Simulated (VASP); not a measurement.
Runs of VASP 6.6.1 on In3Cu. Symmetry: Pm-3m, No. 221, cubic system. Conventional cell: a = 4.483 Å, b = 4.483 Å, c = 4.483 Å, α = 90.00°, β = 90.00°, γ = 90.00°. Around In (site symmetry 4/mmm) lie 8 In at 3.17 Å and 4 Cu at 3.17 Å. Around Cu (site symmetry m-3m) lie 12 In at 3.17 Å. The cell comes from a database or a generator and needn't be the stable form of this composition.

```csv
task,level,cell,cutoff (eV),ladder,by perturbation theory,gap on the mesh (eV),pressure (GPa),V0 of scaled cells (Å³/atom),B0 (GPa)
single point,PBEsol,as given,520,free,-,none,-2.9,-,-
equation of state,PBE,as given,520,-,-,-,-,22.86,46
single point,PBE,as given,520,-,-,none,(a),-,-
equation of state,PBEsol,as given,520,free,-,-,-,(b),58
```

Alike in all rows: potentials or basis VASP PAW PBE potentials, release 64 (In_d, Cu); no spin polarisation; k mesh 6 × 6 × 6; smearing fermi-dirac 0.05 eV.

Problem. Estimate the missing entries.

Solution. (a) 0.7; (b) 21.29.

Caveats: the PAW data sets were made with another functional, which shifts forces and pressure a little (some runs).

A k mesh can miss the band edges, and the runs leave out spin-orbit coupling on In.

A gap of «none» marks a metal or a gap under the smearing width.

Not every run made on this cell is shown here.

Wall-clock times with 4 atoms in the input: PBEsol single point, 42 s; PBE single point, 50 s; PBEsol equation of state, 5.9 min; PBE equation of state, 5.9 min. They ran on one MPI rank of Intel Xeon Platinum 8488C (Sapphire Rapids) or Intel Xeon Platinum 8559C (Emerald Rapids). Launch command: `mpirun -np 1 vasp_std > vasp.out`. This isn't a like-for-like benchmark. The hosts were shared with other jobs.
